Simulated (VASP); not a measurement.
# GaPt (P2_13) in VASP: further runs, part 2 of 2

VASP 6.6.1. Earlier steps stand in the parts before.

## Step 3: Single point, PBEsol (14.29 Å³/atom)

This run uses another cell than the first one, of 14.29 Å³/atom.

The input, INCAR:

```
PREC = Accurate
ENCUT = 500
EDIFF = 1E-6
ISMEAR = 0
SIGMA = 0.1
LREAL = False
LASPH = True
NELM = 120
ALGO = Normal
ISIF = 2
LWAVE = False
LCHARG = False
GGA = PS
NBANDS = 56
GGA_COMPAT = False
```

The input, KPOINTS:

```
regular mesh
0
Gamma
  8 8 8
```

The input, POSCAR:

```
GaPt
1.0
    4.8529966384      0.0000000000      0.0000000000
    0.0000000000      4.8529966384      0.0000000000
    0.0000000000      0.0000000000      4.8529966384
Ga Pt
4 4
Direct
    0.0936473762      0.0936473762      0.0936473762
    0.4063526238      0.9063526238      0.5936473762
    0.9063526238      0.5936473762      0.4063526238
    0.5936473762      0.4063526238      0.9063526238
    0.3995318889      0.3995318889      0.3995318889
    0.1004681111      0.6004681111      0.8995318889
    0.6004681111      0.8995318889      0.1004681111
    0.8995318889      0.1004681111      0.6004681111
```

Potentials or basis: VASP PAW PBE potentials, release 64 (Ga_d, Pt).

Launch:

```console
> cat potpaw_PBE.64/Ga_d/POTCAR potpaw_PBE.64/Pt/POTCAR > POTCAR
> mpirun -np 1 vasp_std > vasp.out
```

OUTCAR:

```text
PREC = Accurate
   ENCUT = 500
   EDIFF = 1E-6
   ISMEAR = 0
   LREAL = False
   LASPH = True
   NELM = 120
   ISIF = 2
   GGA = PS

 ion  position               nearest neighbor table
   1  0.094  0.094  0.094-   5 2.57   6 2.57   7 2.57   8 2.57   6 2.63   8 2.63   7 2.63
   2  0.406  0.906  0.594-   6 2.57   5 2.57   7 2.57   8 2.57   7 2.63   5 2.63   8 2.63
   3  0.906  0.594  0.406-   7 2.57   6 2.57   5 2.57   8 2.57   8 2.63   6 2.63   5 2.63
   4  0.594  0.406  0.906-   8 2.57   6 2.57   7 2.57   5 2.57   6 2.63   5 2.63   7 2.63
   5  0.400  0.400  0.400-   1 2.57   2 2.57   3 2.57   4 2.57   2 2.63   4 2.63   3 2.63   6 2.99
                             7 2.99   8 2.99   6 2.99   7 2.99   8 2.99
   6  0.100  0.600  0.900-   2 2.57   1 2.57   3 2.57   4 2.57   3 2.63   1 2.63   4 2.63   8 2.99
                             5 2.99   5 2.99   8 2.99   7 2.99   7 2.99
   7  0.600  0.900  0.100-   3 2.57   2 2.57   1 2.57   4 2.57   4 2.63   2 2.63   1 2.63   8 2.99
                             5 2.99   8 2.99   5 2.99   6 2.99   6 2.99
   8  0.900  0.100  0.600-   4 2.57   2 2.57   3 2.57   1 2.57   2 2.63   1 2.63   3 2.63   7 2.99
[... 208 lines left out ...]
      1      -4.9042      2.00000
      2      -4.9042      2.00000
      3      -4.9042      2.00000
      4      -4.8858      2.00000
      5      -4.8858      2.00000
      6      -4.8858      2.00000
[... 1405 lines left out ...]
     55      15.8382      0.00000
     56      16.7611      0.00000

 [... further k-points ...]

------------------------ aborting loop because EDIFF is reached ----------------------------------------

  FORCE on cell =-STRESS in cart. coord.  units (eV):
  Direction    XX          YY          ZZ          XY          YZ          ZX
  --------------------------------------------------------------------------------------
  -------------------------------------------------------------------------------------
  Total        4.6577366      4.6577366      4.6577366      0.0000000      0.0000000      0.0000000
  in kB       65.2913325     65.2913325     65.2913325      0.0000000      0.0000000      0.0000000
  external PRESSURE =      65.2913325 kB  Pullay stress =       0.0000000 kB

 VOLUME and BASIS-vectors are now :
 -----------------------------------------------------------------------------
  energy-cutoff  :      500.00
  volume of cell :      114.30
      direct lattice vectors                 reciprocal lattice vectors
     4.852996638  0.000000000  0.000000000     0.206058251  0.000000000  0.000000000
     0.000000000  4.852996638  0.000000000     0.000000000  0.206058251  0.000000000
     0.000000000  0.000000000  4.852996638     0.000000000  0.000000000  0.206058251

 POSITION                                       TOTAL-FORCE (eV/Angst)
 -----------------------------------------------------------------------------------
      0.45447      0.45447      0.45447         0.002565      0.002565      0.002565
      1.97203      4.39853      2.88097        -0.002565     -0.002565      0.002565
      4.39853      2.88097      1.97203        -0.002565      0.002565     -0.002565
      2.88097      1.97203      4.39853         0.002565     -0.002565     -0.002565
      1.93893      1.93893      1.93893         0.000154      0.000154      0.000154
      0.48757      2.91407      4.36543        -0.000154     -0.000154      0.000154
      2.91407      4.36543      0.48757        -0.000154      0.000154     -0.000154
      4.36543      0.48757      2.91407         0.000154     -0.000154     -0.000154
 -----------------------------------------------------------------------------------
    total drift:                                0.000001      0.000000      0.000000

  FREE ENERGIE OF THE ION-ELECTRON SYSTEM (eV)
  ---------------------------------------------------
  free  energy   TOTEN  =       -46.4748779637 eV

  energy  without entropy=      -46.4658592562  energy(sigma->0) =      -46.47036861
```

OSZICAR:

```text
N       E                     dE             d eps       ncg     rms          rms(c)
DAV:   1     0.105828249965E+04    0.10583E+04   -0.38699E+04  5720   0.286E+03
DAV:   2     0.144864330007E+03   -0.91342E+03   -0.86766E+03  5112   0.805E+02
DAV:   3    -0.370200061813E+02   -0.18188E+03   -0.17116E+03  5680   0.223E+02
DAV:   4    -0.482761479580E+02   -0.11256E+02   -0.11040E+02  6064   0.585E+01
DAV:   5    -0.486509742804E+02   -0.37483E+00   -0.37445E+00  6840   0.108E+01    0.227E+01
DAV:   6    -0.467636359672E+02    0.18873E+01   -0.61268E+00  5616   0.128E+01    0.995E+00
DAV:   7    -0.465355035492E+02    0.22813E+00   -0.42328E-01  7656   0.775E+00    0.491E+00
DAV:   8    -0.464763194729E+02    0.59184E-01   -0.11374E-01  6784   0.168E+00    0.552E-01
DAV:   9    -0.464748698389E+02    0.14496E-02   -0.16130E-02  5832   0.146E+00    0.137E-01
DAV:  10    -0.464748765888E+02   -0.67499E-05   -0.17157E-03  6072   0.331E-01    0.432E-02
DAV:  11    -0.464748733469E+02    0.32419E-05   -0.27654E-04  6160   0.154E-01    0.166E-02
DAV:  12    -0.464748785078E+02   -0.51609E-05   -0.44625E-05  8064   0.463E-02    0.932E-03
DAV:  13    -0.464748779637E+02    0.54413E-06   -0.23902E-06  3696   0.175E-02
   1 F= -.46474878E+02 E0= -.46470369E+02  d E =-.901871E-02
```

stdout:

```text
POSCAR found type information on POSCAR GaPt
 POSCAR found :  2 types and       8 ions
 scaLAPACK will be used
 -----------------------------------------------------------------------------
|                                                                             |
|                                                                             |
|     You enforced a specific xc type in the INCAR file but a different       |
|     I HOPE YOU KNOW WHAT YOU ARE DOING!                                     |
|                                                                             |
 -----------------------------------------------------------------------------

 LDA part: xc-table for (Slater+PW92), standard interpolation
 POSCAR, INCAR and KPOINTS ok, starting setup
 FFT: planning ... GRIDC
 FFT: planning ... GRID_SOFT
 FFT: planning ... GRID
 WAVECAR not read
 entering main loop
```

It took 2 min on 1 thread of AMD EPYC 9R45 (Zen 5), shared host; peak memory 0.32 GiB.

Results:

| Property | Result |
| --- | --- |
| Free energy | -46.4749 eV |
| Pressure | 6.5 GPa |
| Largest force | 0.004 eV/Å |
| Band gap on the k mesh | zero (bands 46 and 47 overlap by 1.20 eV) |

Forces in eV/Å, atoms in the order of the input:
```
Ga   0.003  0.003  0.003
Ga  -0.003 -0.003  0.003
Ga  -0.003  0.003 -0.003
Ga   0.003 -0.003 -0.003
Pt   0.000  0.000  0.000
Pt   0.000  0.000  0.000
Pt   0.000  0.000  0.000
Pt   0.000  0.000  0.000
```

Levels at points of the mesh, in eV from the Fermi level:
```tsv
k point	band 42	band 43	band 44	band 45	band 46	band 47	band 48	band 49	band 50	band 51
(0.00, 0.00, 0.00)	-1.52	-1.52	-1.52	-0.17	-0.17	-0.17	3.38	3.38	3.38	4.59
(0.50, 0.00, 0.00)	-2.31	-1.51	-1.51	-0.66	-0.66	1.39	1.39	2.12	2.12	4.49
(0.50, 0.50, 0.00)	-2.42	-2.10	-2.10	0.35	0.35	0.89	0.89	2.69	2.69	2.88
(0.50, 0.50, 0.50)	-2.35	-2.35	-2.35	-0.85	-0.85	-0.85	-0.85	5.75	5.75	5.75
```

Caveat: the cell stands under pressure; the PAW data sets were made with another functional, which shifts forces and pressure a little; spin-orbit coupling is left out, which moves the levels of the heavy elements.

## Step 4: Single point, PBEsol

This run uses another cell than the first one, of 14.73 Å³/atom.

The input, INCAR:

```
SYSTEM = GaPt
ALGO     = Normal         ! electronic algorithm
EDIFF    = 1E-6           ! SCF threshold, eV
ENCUT    = 500            ! plane-wave cutoff, eV
GGA      = PS             ! functional
GGA_COMPAT= .False.      
ISIF     = 2              ! what is computed and relaxed
ISMEAR   = 0              ! smearing method
LASPH    = .True.         ! aspherical terms in the spheres
LCHARG   = .False.        ! write CHGCAR
LREAL    = .False.        ! projectors in reciprocal space
LWAVE    = .False.        ! write WAVECAR
NBANDS   = 56             ! bands
NELM     = 120            ! most SCF steps
PREC     = Accurate       ! precision mode
SIGMA    = 0.1            ! smearing width, eV
```

The input, KPOINTS:

```
k-points
0
Gamma
  8 8 8
  0 0 0
```

The input, POSCAR:

```
GaPt
1.0
    4.9025204327      0.0000000000      0.0000000000
    0.0000000000      4.9025204327      0.0000000000
    0.0000000000      0.0000000000      4.9025204327
Ga Pt
4 4
Direct
    0.0931698196      0.0931698196      0.0931698196
    0.4068301804      0.9068301804      0.5931698196
    0.9068301804      0.5931698196      0.4068301804
    0.5931698196      0.4068301804      0.9068301804
    0.3981862117      0.3981862117      0.3981862117
    0.1018137883      0.6018137883      0.8981862117
    0.6018137883      0.8981862117      0.1018137883
    0.8981862117      0.1018137883      0.6018137883
```

Potentials or basis: VASP PAW PBE potentials, release 64 (Ga_d, Pt).

Launch:

```console
> cat potpaw_PBE.64/Ga_d/POTCAR potpaw_PBE.64/Pt/POTCAR > POTCAR
> mpirun -np 1 vasp_std > vasp.out
```

OUTCAR:

```text
SYSTEM = GaPt
   EDIFF = 1E-6
   ENCUT = 500
   GGA = PS
   ISIF = 2
   ISMEAR = 0
   LASPH = .True.
   LREAL = .False.
   NELM = 120
   PREC = Accurate

 ion  position               nearest neighbor table
   1  0.093  0.093  0.093-   5 2.59   6 2.59   7 2.59   8 2.59   6 2.67   8 2.67   7 2.67
   2  0.407  0.907  0.593-   6 2.59   5 2.59   7 2.59   8 2.59   7 2.67   5 2.67   8 2.67
   3  0.907  0.593  0.407-   7 2.59   6 2.59   5 2.59   8 2.59   8 2.67   6 2.67   5 2.67
   4  0.593  0.407  0.907-   8 2.59   6 2.59   7 2.59   5 2.59   6 2.67   5 2.67   7 2.67
   5  0.398  0.398  0.398-   1 2.59   2 2.59   3 2.59   4 2.59   2 2.67   4 2.67   3 2.67   6 3.02
                             7 3.02   8 3.02   6 3.02   7 3.02   8 3.02
   6  0.102  0.602  0.898-   2 2.59   1 2.59   3 2.59   4 2.59   3 2.67   1 2.67   4 2.67   8 3.02
                             5 3.02   5 3.02   8 3.02   7 3.02   7 3.02
   7  0.602  0.898  0.102-   3 2.59   2 2.59   1 2.59   4 2.59   4 2.67   2 2.67   1 2.67   8 3.02
                             5 3.02   8 3.02   5 3.02   6 3.02   6 3.02
   8  0.898  0.102  0.602-   4 2.59   2 2.59   3 2.59   1 2.59   2 2.67   1 2.67   3 2.67   7 3.02
                             5 3.02   7 3.02   6 3.02   6 3.02   5 3.02

  LATTYP: Found a simple cubic cell.
 ALAT       =     4.9025204327

  Lattice vectors:

 A1 = (   4.9025204327,   0.0000000000,   0.0000000000)
 A2 = (   0.0000000000,   4.9025204327,   0.0000000000)
 A3 = (   0.0000000000,   0.0000000000,   4.9025204327)

Analysis of symmetry for initial positions (statically):
=====================================================================
 Subroutine PRICEL returns:
 Original cell was already a primitive cell.

 Routine SETGRP: Setting up the symmetry group for a
 simple cubic supercell.

 Subroutine GETGRP returns: Found 12 space group operations
 (whereof  3 operations were pure point group operations)
 out of a pool of 48 trial point group operations.

The static configuration has the point symmetry C_3 .
 The point group associated with its full space group is T   .

Analysis of symmetry for dynamics (positions and initial velocities):
[... 153 lines left out ...]
   LEPSILON=     F    determine dielectric tensor
   LRPA    =     F    only Hartree local field effects (RPA)
 non-spin polarized calculation
 Gauss-broadening in eV      SIGMA  =   0.10
  energy-cutoff  :      500.00
  volume of cell :      117.83
 maximum number of plane-waves:      3016
   NGX = 17   NGY = 17   NGZ = 17

 number of electron      91.9999987 magnetization

 Free energy of the ion-electron system (eV)
  ---------------------------------------------------
  ext. energy  EPLUGINS =         0.00000000
  ---------------------------------------------------
  free energy    TOTEN  =       -46.54779614 eV

  energy without entropy =      -46.53862725  energy(sigma->0) =      -46.54321169

 E-fermi :   9.6561     XC(G=0): -13.1005

 val. band max:        9.6249471662   @ k =   0.3750   0.3750   0.0000
 cond. band min:       9.6641667145   @ k =   0.5000   0.3750   0.0000
 fundamental gap:      0.0392195483
 Fermi energy:         9.6560859235

 k-point     1 :       0.0000    0.0000    0.0000
  band No.  band energies     occupation
      1      -5.3157      2.00000
      2      -5.3157      2.00000
      3      -5.3157      2.00000
      4      -5.2988      2.00000
      5      -5.2988      2.00000
      6      -5.2988      2.00000
[... 1405 lines left out ...]
     55      15.2538      0.00000
     56      16.1224      0.00000

 [... further k-points ...]

------------------------ aborting loop because EDIFF is reached ----------------------------------------

  FORCE on cell =-STRESS in cart. coord.  units (eV):
  Direction    XX          YY          ZZ          XY          YZ          ZX
  --------------------------------------------------------------------------------------
  -------------------------------------------------------------------------------------
  Total        0.0398046      0.0398046      0.0398046      0.0000000      0.0000000      0.0000000
  in kB        0.5412353      0.5412353      0.5412353      0.0000000      0.0000000      0.0000000
  external PRESSURE =       0.5412353 kB  Pullay stress =       0.0000000 kB

 VOLUME and BASIS-vectors are now :
 -----------------------------------------------------------------------------
  energy-cutoff  :      500.00
  volume of cell :      117.83
      direct lattice vectors                 reciprocal lattice vectors
     4.902520433  0.000000000  0.000000000     0.203976712  0.000000000  0.000000000
     0.000000000  4.902520433  0.000000000     0.000000000  0.203976712  0.000000000
     0.000000000  0.000000000  4.902520433     0.000000000  0.000000000  0.203976712

 POSITION                                       TOTAL-FORCE (eV/Angst)
 -----------------------------------------------------------------------------------
      0.45677      0.45677      0.45677         0.000450      0.000450      0.000450
      1.99449      4.44575      2.90803        -0.000450     -0.000450      0.000450
      4.44575      2.90803      1.99449        -0.000450      0.000450     -0.000450
      2.90803      1.99449      4.44575         0.000450     -0.000450     -0.000450
      1.95212      1.95212      1.95212         0.002074      0.002074      0.002074
      0.49914      2.95040      4.40338        -0.002074     -0.002074      0.002074
      2.95040      4.40338      0.49914        -0.002074      0.002074     -0.002074
      4.40338      0.49914      2.95040         0.002074     -0.002074     -0.002074
 -----------------------------------------------------------------------------------
    total drift:                                0.000001      0.000000     -0.000000

  FREE ENERGIE OF THE ION-ELECTRON SYSTEM (eV)
  ---------------------------------------------------
  free  energy   TOTEN  =       -46.5477961375 eV

  energy  without entropy=      -46.5386272490  energy(sigma->0) =      -46.54321169
```

Wall time 2 min (1 thread of AMD EPYC 9R45 (Zen 5), shared host); peak memory 0.31 GiB.

Results:

```yaml
Free_energy: -46.5478 eV
Pressure: 0.1 GPa
Largest_force: 0.004 eV/Å
Band_gap_on_the_k_mesh: zero (bands 46 and 47 overlap by 1.19 eV)
```

Forces on the atoms (eV/Å):
```
Ga   0.000  0.000  0.000
Ga   0.000  0.000  0.000
Ga   0.000  0.000  0.000
Ga   0.000  0.000  0.000
Pt   0.002  0.002  0.002
Pt  -0.002 -0.002  0.002
Pt  -0.002  0.002 -0.002
Pt   0.002 -0.002 -0.002
```

Caveat: the PAW data sets were made with another functional, which shifts forces and pressure a little; spin-orbit coupling is left out, which moves the levels of the heavy elements.

## Step 5: Single point, PBEsol (15.17 Å³/atom)

This run uses another cell than the first one, of 15.17 Å³/atom.

The input, INCAR:

```
SYSTEM = GaPt
PREC     = Accurate       ! precision mode
ENCUT    = 500            ! plane-wave cutoff, eV
EDIFF    = 1E-6           ! SCF threshold, eV
ISMEAR   = 0              ! smearing method
SIGMA    = 0.1            ! smearing width, eV
LREAL    = .FALSE.        ! projectors in reciprocal space
LASPH    = .TRUE.         ! aspherical terms in the spheres
NELM     = 120            ! most SCF steps
ALGO     = Normal         ! electronic algorithm
ISIF     = 2              ! what is computed and relaxed
LWAVE    = .FALSE.        ! write WAVECAR
LCHARG   = .FALSE.        ! write CHGCAR
GGA      = PS             ! functional
NBANDS   = 56             ! bands
GGA_COMPAT= .FALSE.
```

The input, KPOINTS:

```
regular mesh
0
G
  8 8 8
  0 0 0
```

The input, POSCAR:

```
GaPt
1.0
    4.9510633959      0.0000000000      0.0000000000
    0.0000000000      4.9510633959      0.0000000000
    0.0000000000      0.0000000000      4.9510633959
Ga Pt
4 4
Direct
    0.0925588346      0.0925588346      0.0925588346
    0.4074411654      0.9074411654      0.5925588346
    0.9074411654      0.5925588346      0.4074411654
    0.5925588346      0.4074411654      0.9074411654
    0.3960617412      0.3960617412      0.3960617412
    0.1039382588      0.6039382588      0.8960617412
    0.6039382588      0.8960617412      0.1039382588
    0.8960617412      0.1039382588      0.6039382588
```

Launch:

```console
> cat potpaw_PBE.64/Ga_d/POTCAR potpaw_PBE.64/Pt/POTCAR > POTCAR
> mpirun -np 1 vasp_std > vasp.out
```

Wall time 2 min (1 thread of AMD EPYC 9R45 (Zen 5), shared host); peak memory 0.32 GiB.

It converged, with:

```
Free energy            : -46.4911 eV
Pressure               : -5.2 GPa
Largest force          : 0.005 eV/Å
Band gap on the k mesh : zero (bands 46 and 47 overlap by 1.17 eV)
```

Forces in eV/Å, atoms in the order of the input:
```
Ga  -0.002 -0.002 -0.002
Ga   0.002  0.002 -0.002
Ga   0.002 -0.002  0.002
Ga  -0.002  0.002  0.002
Pt   0.003  0.003  0.003
Pt  -0.003 -0.003  0.003
Pt  -0.003  0.003 -0.003
Pt   0.003 -0.003 -0.003
```

Levels at points of the mesh, in eV from the Fermi level:
| k point | band 42 | band 43 | band 44 | band 45 | band 46 | band 47 | band 48 | band 49 | band 50 | band 51 |
| --- | --- | --- | --- | --- | --- | --- | --- | --- | --- | --- |
| (0.00, 0.00, 0.00) | -1.42 | -1.42 | -1.42 | -0.19 | -0.19 | -0.19 | 3.17 | 3.17 | 3.17 | 4.42 |
| (0.50, 0.00, 0.00) | -2.16 | -1.39 | -1.39 | -0.66 | -0.66 | 1.26 | 1.26 | 1.91 | 1.91 | 4.32 |
| (0.50, 0.50, 0.00) | -2.26 | -1.98 | -1.98 | 0.38 | 0.38 | 0.80 | 0.80 | 2.47 | 2.47 | 2.63 |
| (0.50, 0.50, 0.50) | -2.18 | -2.18 | -2.18 | -0.80 | -0.80 | -0.80 | -0.80 | 5.46 | 5.46 | 5.46 |

Caveat: the cell stands under tension; the PAW data sets were made with another functional, which shifts forces and pressure a little; spin-orbit coupling is left out, which moves the levels of the heavy elements.

## Step 6: The runs side by side

| cell | gap on the mesh (eV) | pressure (GPa) |
| --- | --- | --- |
| a = 4.802 Å, 8 atoms, atomic positions A | none | 14.4 |
| a = 4.853 Å, 8 atoms, atomic positions B | none | 6.5 |
| a = 4.903 Å, 8 atoms, atomic positions C | none | 0.1 |
| a = 4.951 Å, 8 atoms, atomic positions D | none | -5.2 |

Alike in all rows: task single point; level PBEsol; potentials or basis VASP PAW PBE potentials, release 64 (Ga_d, Pt); no spin polarisation; k mesh 8 × 8 × 8; cutoff (eV) 500; smearing gaussian 0.1 eV.

Caveats: the PAW data sets were made with another functional, which shifts forces and pressure a little; spin-orbit coupling is left out, which moves the levels of the heavy elements; the cell stands under pressure (at least some runs); the cell stands under tension (at least some runs).

Total energies depend on the potentials used, so only differences within one code and one set of settings carry meaning.

The gap in the log of VASP goes by the Fermi energy; the results here count the filled bands.